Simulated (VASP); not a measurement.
# EuMg (Pm-3m) in VASP: single point with r2SCAN

Aim: the single point of EuMg with r2SCAN.

Everything below comes from runs of VASP 6.6.1. Logs are shortened: lines on timing, memory, paths and dates and some standing lists are left out, and cuts for length are marked.

## (1) The cell of the first run

Symmetry: Pm-3m, No. 221, cubic system. Conventional cell: a = 4.041 Å, b = 4.041 Å, c = 4.041 Å, α = 90.00°, β = 90.00°, γ = 90.00°. Within 4.6 Å of Eu (site symmetry m-3m) lie 8 Mg at 3.50 Å and 6 Eu at 4.04 Å. Mg (site symmetry m-3m) has 8 Eu at 3.50 Å and 6 Mg at 4.04 Å within 4.6 Å.

## (2) Single point, r2SCAN, collinear spin, ferromagnetic start

POSCAR

```
EuMg
1.0
    4.0413330000      0.0000000000      0.0000000000
    0.0000000000      4.0413330000      0.0000000000
    0.0000000000      0.0000000000      4.0413330000
Eu Mg
1 1
Direct
    0.5000000000      0.5000000000      0.5000000000
    0.0000000000      0.0000000000      0.0000000000
```

INCAR.step1

```
SYSTEM = EuMg
PREC = Accurate
ENCUT = 920
ISMEAR = -1
SIGMA = 0.15
LREAL = .False.
LASPH = .True.
NELM = 200
ISPIN = 2
MAGMOM = 7 0
LMAXMIX = 6
NBANDS = 24
GGA = PE
ALGO = Normal
EDIFF = 1E-5
LWAVE = .True.
LCHARG = .False.
GGA_COMPAT = .False.
```

INCAR.step2

```
SYSTEM = EuMg
PREC = Accurate
ENCUT = 920
EDIFF = 1E-6
ISMEAR = -1
SIGMA = 0.15
LREAL = .False.
LASPH = .True.
NELM = 200
ALGO = Normal
ISIF = 2
LWAVE = .False.
LCHARG = .False.
ISPIN = 2
MAGMOM = 7 0
LORBIT = 11
LMAXMIX = 6
METAGGA = R2SCAN
LMIXTAU = .True.
NBANDS = 24
ISTART = 1
GGA_COMPAT = .False.
```

KPOINTS

```
regular mesh
0
Gamma
  6 6 6
  0 0 0
```

Potentials or basis: VASP PAW PBE potentials, release 64 (Eu, Mg_sv).

Started as:

```console
> cat potpaw_PBE.64/Eu/POTCAR potpaw_PBE.64/Mg_sv/POTCAR > POTCAR
> cp INCAR.step1 INCAR
> mpirun -np 1 vasp_std > vasp.out
> cp INCAR.step2 INCAR
> mpirun -np 1 vasp_std > vasp.out
```

OUTCAR:

```text
SYSTEM = EuMg
   PREC = Accurate
   ENCUT = 920
   EDIFF = 1E-6
   ISMEAR = -1
   LREAL = .False.
   LASPH = .True.
   NELM = 200
   ISIF = 2
   ISPIN = 2
   LORBIT = 11
   METAGGA = R2SCAN
   ISTART = 1

 ion  position               nearest neighbor table
   1  0.500  0.500  0.500-
   2  0.000  0.000  0.000-

  LATTYP: Found a simple cubic cell.
 ALAT       =     4.0413330000

  Lattice vectors:

 A1 = (   4.0413330000,   0.0000000000,   0.0000000000)
 A2 = (   0.0000000000,   4.0413330000,   0.0000000000)
 A3 = (   0.0000000000,   0.0000000000,   4.0413330000)

Analysis of symmetry for initial positions (statically):
=====================================================================
 Subroutine PRICEL returns:
 Original cell was already a primitive cell.

 Routine SETGRP: Setting up the symmetry group for a
 simple cubic supercell.

 Subroutine GETGRP returns: Found 48 space group operations
 (whereof 48 operations were pure point group operations)
 out of a pool of 48 trial point group operations.

The static configuration has the point symmetry O_h .

Analysis of symmetry for dynamics (positions and initial velocities):
=====================================================================
 Subroutine PRICEL returns:
 Original cell was already a primitive cell.

 Routine SETGRP: Setting up the symmetry group for a
 simple cubic supercell.

 Subroutine GETGRP returns: Found 48 space group operations
 (whereof 48 operations were pure point group operations)
 out of a pool of 48 trial point group operations.

The dynamic configuration has the point symmetry O_h .

Analysis of structural, dynamic, and magnetic symmetry:
=====================================================================
 Subroutine PRICEL returns:
 Original cell was already a primitive cell.

 Routine SETGRP: Setting up the symmetry group for a
 simple cubic supercell.

 Subroutine GETGRP returns: Found 48 space group operations
 (whereof 48 operations were pure point group operations)
 out of a pool of 48 trial point group operations.

The overall configuration has the point symmetry O_h .

 Subroutine INISYM returns: Found 48 space group operations
 (whereof 48 operations are pure point group operations),
 and found     1 'primitive' translations

----------------------------------------------------------------------------------------

                                     Primitive cell

  volume of cell :      66.0046

  direct lattice vectors                    reciprocal lattice vectors
     4.041333000  0.000000000  0.000000000     0.247443108  0.000000000  0.000000000
     0.000000000  4.041333000  0.000000000     0.000000000  0.247443108  0.000000000
     0.000000000  0.000000000  4.041333000     0.000000000  0.000000000  0.247443108

  length of vectors
     4.041333000  4.041333000  4.041333000     0.247443108  0.247443108  0.247443108

  position of ions in fractional coordinates (direct lattice)
     0.500000000  0.500000000  0.500000000
     0.000000000  0.000000000  0.000000000

  ion indices of the primitive-cell ions
   primitive index   ion index
                 1           1
                 2           2

----------------------------------------------------------------------------------------

 KPOINTS: regular mesh

Automatic generation of k-mesh.
 Grid dimensions read from file:
 generate k-points for:    6    6    6

 Generating k-lattice:

  Cartesian coordinates                     Fractional coordinates (reciprocal lattice)
     0.041240518  0.000000000  0.000000000     0.166666667  0.000000000  0.000000000
     0.000000000  0.041240518  0.000000000     0.000000000  0.166666667  0.000000000
     0.000000000  0.000000000  0.041240518     0.000000000  0.000000000  0.166666667

  Length of vectors
     0.041240518  0.041240518  0.041240518

  Shift w.r.t. Gamma in fractional coordinates (k-lattice)
     0.000000000  0.000000000  0.000000000

 Subroutine IBZKPT returns following result:
 ===========================================

 Found     20 irreducible k-points:

 Following reciprocal coordinates:
            Coordinates               Weight
  0.000000  0.000000  0.000000      1.000000
  0.166667  0.000000  0.000000      6.000000
  0.333333  0.000000  0.000000      6.000000
  0.500000  0.000000  0.000000      3.000000
  0.166667  0.166667  0.000000     12.000000
  0.333333  0.166667  0.000000     24.000000
[... 12 lines left out ...]
  0.500000  0.500000  0.333333      6.000000
  0.500000  0.500000  0.500000      1.000000
   k-points           NKPTS =     20   k-points in BZ     NKDIM =     20   number of bands    NBANDS=     24
   number of dos      NEDOS =    301   number of ions     NIONS =      2
   total plane-waves  NPLWV =  64000
   dimension x,y,z NGX =    40 NGY =   40 NGZ =   40
   dimension x,y,z NGXF=    80 NGYF=   80 NGZF=   80
   ions per type =               1   1
   NGX,Y,Z   is equivalent  to a cutoff of  16.45, 16.45, 16.45 a.u.
   NGXF,Y,Z  is equivalent  to a cutoff of  32.91, 32.91, 32.91 a.u.
 SYSTEM =  EuMg
   PREC   = accura    normal or accurate (medium, high low for compatibility)
   ISTART =      1    job   : 0-new  1-cont  2-samecut
   ICHARG =      0    charge: 1-file 2-atom 10-const
   ISPIN  =      2    spin polarized calculation?
   LNONCOLLINEAR =      F non collinear calculations
   LSORBIT =      F    spin-orbit coupling
   LASPH  =      T    aspherical Exc in radial PAW
   ENCUT  =  920.0 eV  67.62 Ry    8.22 a.u.   9.99  9.99  9.99*2*pi/ulx,y,z
   NELM   =    200;   NELMIN=  2; NELMDL=  0     # of ELM steps
   EDIFF  = 0.1E-05   stopping-criterion for ELM
   LREAL  =      F    real-space projection
   EDIFFG = 0.1E-04   stopping-criterion for IOM
   NSW    =      0    number of steps for IOM
   IBRION =     -1    ionic relax: 0-MD 1-quasi-New 2-CG
   NFREE  =      0    steps in history (QN), initial steepest desc. (CG)
   ISIF   =      2    stress and relaxation
   ISYM   =      2    0-nonsym 1-usesym 2-fastsym
   POTIM  = 0.5000    time-step for ionic-motion
   TEBEG  =    0.0;   TEEND  =   0.0 temperature during run
   PSTRESS=    0.0 pullay stress
   NELECT =      27.0000    total number of electrons
   NUPDOWN=      -1.0000    fix difference up-down
   EMIN   =  10.00;   EMAX   =-10.00  energy-range for DOS
   EFERMI =   0.00;   METHOD = LEGACY
   ISMEAR =    -1;   SIGMA  =   0.15  broadening in eV -4-tet -1-fermi 0-gaus
   EFERMI_NEDOS =   21; number of points for ismear=-14 and -15
   IALGO  =     38    algorithm
   IMIX   =      4    mixing-type and parameters
     AMIX     =   0.40;   BMIX     =  1.00
     AMIX_MAG =   1.60;   BMIX_MAG =  1.00
  volume/ion in A,a.u.               =      33.00       222.71
  Fermi-wavevector in a.u.,A,eV,Ry     =   1.215266  2.296520 20.094065  1.476872
  Thomas-Fermi vector in A             =   2.350659
   LORBIT       =     11    0 simple, 1 ext, 2 COOP (PROOUT), +10 PAW based schemes
   METAGGA = R2SCAN    functional components
   LHFCALC =     F    Hartree Fock is set to
   AEXX    =    0.0000 exact exchange contribution
   IVDW    =     0    specifies the selected vdW correction
   LEPSILON=     F    determine dielectric tensor
   LRPA    =     F    only Hartree local field effects (RPA)
 spin polarized calculation
  energy-cutoff  :      920.00
  volume of cell :       66.00
 maximum number of plane-waves:      4224
 NGX is ok and might be reduce to    40
   NGX = 19   NGY = 19   NGZ = 19

 number of electron      27.0000007 magnetization       7.3206385

 Free energy of the ion-electron system (eV)
  ---------------------------------------------------
  ext. energy  EPLUGINS =         0.00000000
  ---------------------------------------------------
  free energy    TOTEN  =       -44.13577492 eV

  energy without entropy =      -43.90728311  energy(sigma->0) =      -44.02152902

 E-fermi :   1.9584     XC(G=0):  -9.3073

 val. band max:        1.9543851375   @ k =   0.3333   0.3333   0.0000
 cond. band min:       1.9590461591   @ k =   0.1667   0.1667   0.0000
 fundamental gap:      0.0046610216
 Fermi energy:         1.9583914172

 spin component 1

 k-point     1 :       0.0000    0.0000    0.0000
  band No.  band energies     occupation
      1     -76.7853      1.00000
      2     -41.8941      1.00000
      3     -41.8941      1.00000
      4     -41.8941      1.00000
      5     -41.0983      1.00000
      6     -19.1579      1.00000
[... 16 lines left out ...]
     23       6.3051      0.00000
     24       6.3051      0.00000
[... 489 lines left out ...]
      1     -76.7854      1.00000
      2     -41.8949      1.00000
      3     -41.8949      1.00000
      4     -41.8949      1.00000
      5     -41.0773      1.00000
      6     -19.2907      1.00000
[... 16 lines left out ...]
     23       7.4882      0.00000
     24       7.4882      0.00000
 Fermi energy:         1.9583914172

 spin component 2

 k-point     1 :       0.0000    0.0000    0.0000
  band No.  band energies     occupation
      1     -76.7822      1.00000
      2     -41.8887      1.00000
      3     -41.8887      1.00000
      4     -41.8887      1.00000
      5     -37.4187      1.00000
      6     -16.5559      1.00000
[... 16 lines left out ...]
     23       8.4011      0.00000
     24       8.4011      0.00000
[... 490 lines left out ...]
      2     -41.8896      1.00000
      3     -41.8896      1.00000
      4     -41.8896      1.00000
      5     -37.3896      1.00000
      6     -16.7231      1.00000
[... 16 lines left out ...]
     23       9.0738      0.00000
     24       9.0738      0.00000

------------------------ aborting loop because EDIFF is reached ----------------------------------------

  FORCE on cell =-STRESS in cart. coord.  units (eV):
  Direction    XX          YY          ZZ          XY          YZ          ZX
  --------------------------------------------------------------------------------------
  -------------------------------------------------------------------------------------
  Total       -0.1319839     -0.1319839     -0.1319839     -0.0000000      0.0000000     -0.0000000
  in kB       -3.2037426     -3.2037426     -3.2037426     -0.0000000      0.0000000     -0.0000000
  external PRESSURE =      -3.2037426 kB  Pullay stress =       0.0000000 kB

 VOLUME and BASIS-vectors are now :
 -----------------------------------------------------------------------------
  energy-cutoff  :      920.00
  volume of cell :       66.00
      direct lattice vectors                 reciprocal lattice vectors
     4.041333000  0.000000000  0.000000000     0.247443108  0.000000000  0.000000000
     0.000000000  4.041333000  0.000000000     0.000000000  0.247443108  0.000000000
     0.000000000  0.000000000  4.041333000     0.000000000  0.000000000  0.247443108

 POSITION                                       TOTAL-FORCE (eV/Angst)
 -----------------------------------------------------------------------------------
      2.02067      2.02067      2.02067         0.000000      0.000000      0.000000
      0.00000      0.00000      0.00000         0.000000      0.000000      0.000000
 -----------------------------------------------------------------------------------
    total drift:                               -0.000000      0.000000     -0.000000

  FREE ENERGIE OF THE ION-ELECTRON SYSTEM (eV)
  ---------------------------------------------------
  free  energy   TOTEN  =       -44.1357749230 eV

  energy  without entropy=      -43.9072831140  energy(sigma->0) =      -44.02152902

 total charge

# of ion       s       p       d       f       tot
--------------------------------------------------
    1        2.068   5.771   0.302   6.624  14.765
    2        2.121   5.981   0.003   0.000   8.104
--------------------------------------------------
tot          4.189  11.752   0.305   6.624  22.870

 magnetization (x)

# of ion       s       p       d       f       tot
--------------------------------------------------
    1       -0.012  -0.172   0.116   6.619   6.550
    2       -0.009   0.007   0.001   0.000  -0.001
--------------------------------------------------
tot         -0.021  -0.165   0.117   6.619   6.549
```

Wall time 5.1 min (1 thread of Intel Xeon 6975P-C (Granite Rapids), shared host); peak memory 0.41 GiB.

Results:

| Quantity | Value |
| --- | --- |
| Free energy | -44.1358 eV |
| Pressure | -0.3 GPa |
| Net moment | 7.32 μB per cell |
| Site moments | Eu +6.55; Mg -0.00 μB |
| Valence electrons inside the program's atomic spheres | Eu 14.77; Mg 8.10 |

Caveat: the PAW data sets were made with another functional, which shifts forces and pressure a little; spin-orbit coupling is left out, which moves the levels of the heavy elements; semilocal functionals describe open f shells poorly, which spoils levels, moments and volumes. The state reached can hang on the start; a lower one may exist.
